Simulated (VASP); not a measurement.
# MgSc (Pm-3m) in VASP: notebook

Runs on MgSc. Level: PBEsol. Tasks: elastic constants.

Everything below comes from runs of VASP 6.6.1. Logs are shortened: lines on timing, memory, paths and dates and some standing lists are left out, and cuts for length are marked.

### 1 The cell of the first run

The structure is cubic, space group Pm-3m (No. 221). The conventional cell has a = 3.564 Å, b = 3.564 Å, c = 3.564 Å, α = 90.00°, β = 90.00°, γ = 90.00°. Mg (site symmetry m-3m) has 8 Sc at 3.09 Å and 6 Mg at 3.56 Å within 4.1 Å. Within 4.1 Å of Sc (site symmetry m-3m) lie 8 Mg at 3.09 Å and 6 Sc at 3.56 Å.

### 2 Elastic constants, PBEsol

INCAR

```
ALGO = Normal
EDIFF = 1E-8
ENCUT = 600
GGA = PS
IBRION = 6
ISIF = 3
ISMEAR = -1
LASPH = T
LCHARG = F
LREAL = F
LWAVE = F
NBANDS = 14
NELM = 100
NFREE = 2
NSW = 1
POTIM = 0.015
PREC = Accurate
SIGMA = 0.1
```

KPOINTS

```
k-points
0
Gamma
  12 12 12
```

POSCAR

```
MgSc
1.0
    3.5642511971      0.0000000000      0.0000000000
    0.0000000000      3.5642511971      0.0000000000
    0.0000000000      0.0000000000      3.5642511971
Mg Sc
1 1
Direct
    0.0000000000      0.0000000000      0.0000000000
    0.5000000000      0.5000000000      0.5000000000
```

Potentials or basis: VASP PAW PBE potentials, release 64 (Mg, Sc_sv).

Launch:

```console
$ cat potpaw_PBE.64/Mg/POTCAR potpaw_PBE.64/Sc_sv/POTCAR > POTCAR
$ mpirun -np 1 vasp_std > vasp.out
```

OUTCAR:

```text
EDIFF = 1E-8
   ENCUT = 600
   GGA = PS
   IBRION = 6
   ISIF = 3
   ISMEAR = -1
   LASPH = T
   LREAL = F
   NELM = 100
   NFREE = 2
   NSW = 1
   POTIM = 0.015
   PREC = Accurate

 ion  position               nearest neighbor table
   1  0.000  0.000  0.000-   2 3.09   2 3.09   2 3.09   2 3.09   2 3.09   2 3.09   2 3.09   2 3.09

   2  0.500  0.500  0.500-   1 3.09   1 3.09   1 3.09   1 3.09   1 3.09   1 3.09   1 3.09   1 3.09

  LATTYP: Found a simple cubic cell.
 ALAT       =     3.5642511971

  Lattice vectors:

 A1 = (   3.5642511971,   0.0000000000,   0.0000000000)
 A2 = (   0.0000000000,   3.5642511971,   0.0000000000)
 A3 = (   0.0000000000,   0.0000000000,   3.5642511971)

Analysis of symmetry for initial positions (statically):
=====================================================================
 Subroutine PRICEL returns:
 Original cell was already a primitive cell.

 Routine SETGRP: Setting up the symmetry group for a
 simple cubic supercell.

 Subroutine GETGRP returns: Found 48 space group operations
 (whereof 48 operations were pure point group operations)
 out of a pool of 48 trial point group operations.

The static configuration has the point symmetry O_h .

Analysis of symmetry for dynamics (positions and initial velocities):
=====================================================================
 Subroutine PRICEL returns:
 Original cell was already a primitive cell.

 Routine SETGRP: Setting up the symmetry group for a
 simple cubic supercell.

 Subroutine GETGRP returns: Found 48 space group operations
 (whereof 48 operations were pure point group operations)
 out of a pool of 48 trial point group operations.

The dynamic configuration has the point symmetry O_h .

 Subroutine INISYM returns: Found 48 space group operations
 (whereof 48 operations are pure point group operations),
 and found     1 'primitive' translations

----------------------------------------------------------------------------------------

                                     Primitive cell

  volume of cell :      45.2798

  direct lattice vectors                    reciprocal lattice vectors
     3.564251197  0.000000000  0.000000000     0.280563839  0.000000000  0.000000000
     0.000000000  3.564251197  0.000000000     0.000000000  0.280563839  0.000000000
     0.000000000  0.000000000  3.564251197     0.000000000  0.000000000  0.280563839

  length of vectors
     3.564251197  3.564251197  3.564251197     0.280563839  0.280563839  0.280563839

  position of ions in fractional coordinates (direct lattice)
     0.000000000  0.000000000  0.000000000
     0.500000000  0.500000000  0.500000000

  ion indices of the primitive-cell ions
   primitive index   ion index
                 1           1
                 2           2

----------------------------------------------------------------------------------------

 KPOINTS: k-points

Automatic generation of k-mesh.
 Grid dimensions read from file:
 generate k-points for:   12   12   12

 Generating k-lattice:

  Cartesian coordinates                     Fractional coordinates (reciprocal lattice)
     0.023380320  0.000000000  0.000000000     0.083333333  0.000000000  0.000000000
     0.000000000  0.023380320  0.000000000     0.000000000  0.083333333  0.000000000
     0.000000000  0.000000000  0.023380320     0.000000000  0.000000000  0.083333333

  Length of vectors
     0.023380320  0.023380320  0.023380320

  Shift w.r.t. Gamma in fractional coordinates (k-lattice)
     0.000000000  0.000000000  0.000000000

 Subroutine IBZKPT returns following result:
 ===========================================

 Found     84 irreducible k-points:

 Following reciprocal coordinates:
            Coordinates               Weight
  0.000000  0.000000  0.000000      1.000000
[... 52 lines left out ...]
   PSTRESS=    0.0 pullay stress
   NELECT =      13.0000    total number of electrons
   NUPDOWN=      -1.0000    fix difference up-down
   EMIN   =  10.00;   EMAX   =-10.00  energy-range for DOS
   EFERMI =   0.00;   METHOD = LEGACY
   ISMEAR =    -1;   SIGMA  =   0.10  broadening in eV -4-tet -1-fermi 0-gaus
   EFERMI_NEDOS =   21; number of points for ismear=-14 and -15
   IALGO  =     38    algorithm
   IMIX   =      4    mixing-type and parameters
     AMIX     =   0.40;   BMIX     =  1.00
     AMIX_MAG =   1.60;   BMIX_MAG =  1.00
  volume/ion in A,a.u.               =      22.64       152.78
  Fermi-wavevector in a.u.,A,eV,Ry     =   1.079993  2.040891 15.869632  1.166385
  Thomas-Fermi vector in A             =   2.215973
   LORBIT       =      0    0 simple, 1 ext, 2 COOP (PROOUT), +10 PAW based schemes
   GGA     = PS    functional components
   LHFCALC =     F    Hartree Fock is set to
   AEXX    =    0.0000 exact exchange contribution
   IVDW    =     0    specifies the selected vdW correction
   LEPSILON=     F    determine dielectric tensor
   LRPA    =     F    only Hartree local field effects (RPA)
 finite differences with symmetry
 non-spin polarized calculation
  energy-cutoff  :      600.00
  volume of cell :       45.28
 maximum number of plane-waves:      1532
   NGX = 15   NGY = 15   NGZ = 15

--------------------------------------- Ionic step        1  -------------------------------------------

 number of electron      13.0000003 magnetization

 Free energy of the ion-electron system (eV)
  ---------------------------------------------------
  ext. energy  EPLUGINS =         0.00000000
  ---------------------------------------------------
  free energy    TOTEN  =        -8.43303611 eV

  energy without entropy =       -8.35639450  energy(sigma->0) =       -8.39471531

------------------------ aborting loop because EDIFF is reached ----------------------------------------

  FORCE on cell =-STRESS in cart. coord.  units (eV):
  Direction    XX          YY          ZZ          XY          YZ          ZX
  --------------------------------------------------------------------------------------
  -------------------------------------------------------------------------------------
  Total        0.0174879      0.0174879      0.0174879     -0.0000000     -0.0000000      0.0000000
  in kB        0.6187884      0.6187884      0.6187884     -0.0000000     -0.0000000      0.0000000
  external PRESSURE =       0.6187884 kB  Pullay stress =       0.0000000 kB
[... 89 lines left out ...]
  FREE ENERGIE OF THE ION-ELECTRON SYSTEM (eV)
  ---------------------------------------------------
  free  energy   TOTEN  =        -8.4306255391 eV

  energy  without entropy=       -8.3544330114  energy(sigma->0) =       -8.39252928

[... ionic steps 4 to 14 ...]

--------------------------------------- Ionic step       15  -------------------------------------------

 number of electron      13.0000003 magnetization

------------------------ aborting loop because EDIFF is reached ----------------------------------------
[... 67 lines left out ...]
--------------------------------------- Ionic step       17  -------------------------------------------

 number of electron      13.0000002 magnetization

 Free energy of the ion-electron system (eV)
  ---------------------------------------------------
  ext. energy  EPLUGINS =         0.00000000
  ---------------------------------------------------
  free energy    TOTEN  =        -8.43257647 eV

  energy without entropy =       -8.35593071  energy(sigma->0) =       -8.39425359

 E-fermi :   3.2033     XC(G=0):  -9.4843

 val. band max:        3.1931828626   @ k =   0.0000   0.1667   0.0833
 cond. band min:       3.2050256455   @ k =   0.1667   0.0000   0.0000
 fundamental gap:      0.0118427829
 Fermi energy:         3.2032804437

 k-point     1 :       0.0000    0.0000    0.0000
  band No.  band energies     occupation
      1     -46.3032      2.00000
      2     -24.9773      2.00000
      3     -24.9773      2.00000
      4     -24.9773      2.00000
      5      -2.8399      2.00000
      6       3.0667      1.59342
      7       3.0667      1.59329
      8       5.6710      0.00000
      9       5.6710      0.00000
     10       5.6710      0.00000
     11       8.5060      0.00000
     12       8.5060      0.00000
     13       8.5062      0.00000
     14      11.8074      0.00000
[... 377 lines left out ...]
      1     -46.2920      2.00000
      2     -25.0562      2.00000
      3     -25.0377      2.00000
      4     -24.9639      2.00000
      5       0.3124      2.00000
      6       1.8830      2.00000
      7       3.1415      1.29929
      8       3.9304      0.00139
      9       4.7963      0.00000
     10       5.0224      0.00000
     11       6.5259      0.00000
     12       8.0431      0.00000
     13       9.3676      0.00000
     14      12.6733      0.00000

 [... further k-points ...]
[... 5 lines left out ...]
  --------------------------------------------------------------------------------------
  -------------------------------------------------------------------------------------
  Total        0.0176017      0.0184925      0.0184925      0.0000000      0.0000000      0.0000000
  in kB        0.6228170      0.6543365      0.6543365      0.0000000      0.0000000      0.0000000
  external PRESSURE =       0.6438300 kB  Pullay stress =       0.0000000 kB
[... 17 lines left out ...]
  FREE ENERGIE OF THE ION-ELECTRON SYSTEM (eV)
  ---------------------------------------------------
  free  energy   TOTEN  =        -8.4325764669 eV

  energy  without entropy=       -8.3559307068  energy(sigma->0) =       -8.39425359

 INTERNAL STRAIN TENSORS FROM STRAINED CELLS
 ============================================

 INTERNAL STRAIN TENSOR FOR ION    1 for displacements in x,y,z  (eV/Angst):
          X           Y           Z          XY          YZ          ZX
  --------------------------------------------------------------------------------
  x     0.00000     0.00000     0.00000     0.00000     0.00000     0.00000
  y     0.00000     0.00000     0.00000     0.00000     0.00000     0.00000
  z     0.00000     0.00000     0.00000     0.00000    -0.00000     0.00000

 INTERNAL STRAIN TENSORS FROM DISPLACED ATOMS
 ============================================

 INTERNAL STRAIN TENSOR FOR ION    1 for displacements in x,y,z  (eV/Angst):
          X           Y           Z          XY          YZ          ZX
  --------------------------------------------------------------------------------
  x     0.00000     0.00000     0.00000     0.00000     0.00000     0.00000
  y     0.00000     0.00000     0.00000     0.00000     0.00000     0.00000
  z     0.00000     0.00000     0.00000     0.00000     0.00000     0.00000

 INTERNAL STRAIN TENSOR FOR ION    2 for displacements in x,y,z  (eV/Angst):
          X           Y           Z          XY          YZ          ZX
  --------------------------------------------------------------------------------
  x     0.00000     0.00000     0.00000     0.00000     0.00000     0.00000
  y     0.00000     0.00000     0.00000     0.00000     0.00000     0.00000
  z     0.00000     0.00000     0.00000     0.00000     0.00000     0.00000

 Eigenvectors and eigenvalues of the dynamical matrix
 ----------------------------------------------------

   1 f  =    7.944306 THz    49.915548 2PiTHz  264.993533 cm-1    32.854996 meV
             X         Y         Z           dx          dy          dz
      0.000000  0.000000  0.000000     0.784363   -0.134872    0.122684
      1.782126  1.782126  1.782126    -0.577505    0.099302   -0.090329
[... 21 lines left out ...]
   6 f/i=    0.005102 THz     0.032059 2PiTHz    0.170198 cm-1     0.021102 meV
             X         Y         Z           dx          dy          dz
      0.000000  0.000000  0.000000     0.572979    0.145864   -0.044164
      1.782126  1.782126  1.782126     0.778217    0.198112   -0.059984

--------------------------------------------------------------------------------------------------------

 ELASTIC MODULI CONTR FROM IONIC RELAXATION (kBar)
 Direction    XX          YY          ZZ          XY          YZ          ZX
 --------------------------------------------------------------------------------
 XX           0.0000      0.0000      0.0000      0.0000      0.0000      0.0000
 YY           0.0000      0.0000      0.0000      0.0000      0.0000      0.0000
 ZZ           0.0000      0.0000      0.0000      0.0000      0.0000      0.0000
 XY           0.0000      0.0000      0.0000      0.0000      0.0000      0.0000
 YZ           0.0000      0.0000      0.0000      0.0000      0.0000      0.0000
 ZX           0.0000      0.0000      0.0000      0.0000      0.0000      0.0000
 --------------------------------------------------------------------------------

 TOTAL ELASTIC MODULI (kBar)
 Direction    XX          YY          ZZ          XY          YZ          ZX
 --------------------------------------------------------------------------------
 XX         655.9152    451.5549    451.5549      0.0000      0.0000      0.0000
 YY         451.5549    655.9152    451.5549      0.0000      0.0000     -0.0000
 ZZ         451.5549    451.5549    655.9152      0.0000     -0.0000     -0.0000
 XY           0.0000      0.0000      0.0000    552.8874      0.0000      0.0000
 YZ           0.0000      0.0000     -0.0000      0.0000    552.8874      0.0000
 ZX           0.0000     -0.0000     -0.0000      0.0000      0.0000    552.8874
 --------------------------------------------------------------------------------
```

It took 42 min on 1 thread of Oxide Virtual Turin-like, shared host; peak memory 0.71 GiB.

What came out:

* Elastic constants C11, C12, C44: 66, 45, 55 GPa
* Voigt bulk modulus: 52 GPa
* Highest phonon frequency at Γ: 265 cm⁻¹

Phonon frequencies in cm⁻¹ (negative: imaginary):
```tsv
q point	frequencies
(0.000, 0.000, 0.000)	0 0 0 265 265 265
```

Elastic tensor in Voigt notation (GPa, in the Cartesian axes of the cell as first typed):
```
66 45 45  0  0  0
45 66 45  0  0  0
45 45 66  0  0  0
 0  0  0 55  0  0
 0  0  0  0 55  0
 0  0  0  0  0 55
```

Clamped-ion elastic tensor (GPa):
```
66 45 45  0  0  0
45 66 45  0  0  0
45 45 66  0  0  0
 0  0  0 55  0  0
 0  0  0  0 55  0
 0  0  0  0  0 55
```

Caveat: the PAW data sets were made with another functional, which shifts forces and pressure a little.

### 3 Elastic constants, PBEsol

INCAR

```
SYSTEM = MgSc
PREC = Accurate
ENCUT = 600
EDIFF = 1E-8
ISMEAR = -1
SIGMA = 0.1
LREAL = .FALSE.
LASPH = .TRUE.
NELM = 100
ALGO = Normal
ISIF = 3
LWAVE = .FALSE.
LCHARG = .TRUE.
GGA = PS
NBANDS = 14
IBRION = 6
NFREE = 2
POTIM = 0.015
NSW = 1
```

KPOINTS

```
Automatic mesh
0
G
  12 12 12
  0 0 0
```

POSCAR is that of step 2.

Potentials or basis: VASP PAW PBE potentials, release 64 (Mg, Sc_sv).

Launch:

```console
$ cat potpaw_PBE.64/Mg/POTCAR potpaw_PBE.64/Sc_sv/POTCAR > POTCAR
$ mpirun -np 1 vasp_std > vasp.out
```

OUTCAR:

```text
SYSTEM = MgSc
   PREC = Accurate
   ENCUT = 600
   EDIFF = 1E-8
   ISMEAR = -1
   LREAL = .FALSE.
   LASPH = .TRUE.
   NELM = 100
   ISIF = 3
   GGA = PS
   IBRION = 6
   NFREE = 2
   POTIM = 0.015
   NSW = 1

 ion  position               nearest neighbor table
   1  0.000  0.000  0.000-   2 3.09   2 3.09   2 3.09   2 3.09   2 3.09   2 3.09   2 3.09   2 3.09

   2  0.500  0.500  0.500-   1 3.09   1 3.09   1 3.09   1 3.09   1 3.09   1 3.09   1 3.09   1 3.09

  LATTYP: Found a simple cubic cell.
 ALAT       =     3.5642511971

  Lattice vectors:

 A1 = (   3.5642511971,   0.0000000000,   0.0000000000)
 A2 = (   0.0000000000,   3.5642511971,   0.0000000000)
 A3 = (   0.0000000000,   0.0000000000,   3.5642511971)

Analysis of symmetry for initial positions (statically):
=====================================================================
[... 830 lines left out ...]
  y     0.00000     0.00000     0.00000     0.00000     0.00000     0.00000
  z     0.00000     0.00000     0.00000     0.00000     0.00000     0.00000

 INTERNAL STRAIN TENSOR FOR ION    2 for displacements in x,y,z  (eV/Angst):
          X           Y           Z          XY          YZ          ZX
  --------------------------------------------------------------------------------
  x     0.00000     0.00000     0.00000     0.00000     0.00000     0.00000
  y     0.00000     0.00000     0.00000     0.00000     0.00000     0.00000
  z     0.00000     0.00000     0.00000     0.00000     0.00000     0.00000

 Eigenvectors and eigenvalues of the dynamical matrix
 ----------------------------------------------------

   1 f  =    7.944306 THz    49.915548 2PiTHz  264.993533 cm-1    32.854996 meV
             X         Y         Z           dx          dy          dz
      0.000000  0.000000  0.000000     0.784363   -0.134872    0.122684
      1.782126  1.782126  1.782126    -0.577505    0.099302   -0.090329
[... 21 lines left out ...]
   6 f/i=    0.005102 THz     0.032059 2PiTHz    0.170198 cm-1     0.021102 meV
             X         Y         Z           dx          dy          dz
      0.000000  0.000000  0.000000     0.572979    0.145864   -0.044164
      1.782126  1.782126  1.782126     0.778217    0.198112   -0.059984

--------------------------------------------------------------------------------------------------------

 ELASTIC MODULI CONTR FROM IONIC RELAXATION (kBar)
 Direction    XX          YY          ZZ          XY          YZ          ZX
 --------------------------------------------------------------------------------
 XX           0.0000      0.0000      0.0000      0.0000      0.0000      0.0000
 YY           0.0000      0.0000      0.0000      0.0000      0.0000      0.0000
 ZZ           0.0000      0.0000      0.0000      0.0000      0.0000      0.0000
 XY           0.0000      0.0000      0.0000      0.0000      0.0000      0.0000
 YZ           0.0000      0.0000      0.0000      0.0000      0.0000      0.0000
 ZX           0.0000      0.0000      0.0000      0.0000      0.0000      0.0000
 --------------------------------------------------------------------------------

 TOTAL ELASTIC MODULI (kBar)
 Direction    XX          YY          ZZ          XY          YZ          ZX
 --------------------------------------------------------------------------------
 XX         655.9152    451.5549    451.5549      0.0000      0.0000      0.0000
 YY         451.5549    655.9152    451.5549      0.0000      0.0000     -0.0000
 ZZ         451.5549    451.5549    655.9152      0.0000     -0.0000     -0.0000
 XY           0.0000      0.0000      0.0000    552.8874      0.0000      0.0000
 YZ           0.0000      0.0000     -0.0000      0.0000    552.8874      0.0000
 ZX           0.0000     -0.0000     -0.0000      0.0000      0.0000    552.8874
 --------------------------------------------------------------------------------
```

Run time: 34 min. Hardware: 1 thread of Oxide Virtual Turin-like, shared host; peak memory 0.71 GiB.

What came out:

```
Elastic constants C11, C12, C44 : 66, 45, 55 GPa
Voigt bulk modulus              : 52 GPa
Highest phonon frequency at Γ   : 265 cm⁻¹
```

Phonon frequencies in cm⁻¹ (negative: imaginary):
| q point | frequencies |
| --- | --- |
| (0.000, 0.000, 0.000) | 0 0 0 265 265 265 |

Elastic tensor in Voigt notation (GPa, in the Cartesian axes of the cell as first typed):
```
66 45 45  0  0  0
45 66 45  0  0  0
45 45 66  0  0  0
 0  0  0 55  0  0
 0  0  0  0 55  0
 0  0  0  0  0 55
```

Clamped-ion elastic tensor (GPa):
```
66 45 45  0  0  0
45 66 45  0  0  0
45 45 66  0  0  0
 0  0  0 55  0  0
 0  0  0  0 55  0
 0  0  0  0  0 55
```

Caveat: the PAW data sets were made with another functional, which shifts forces and pressure a little.
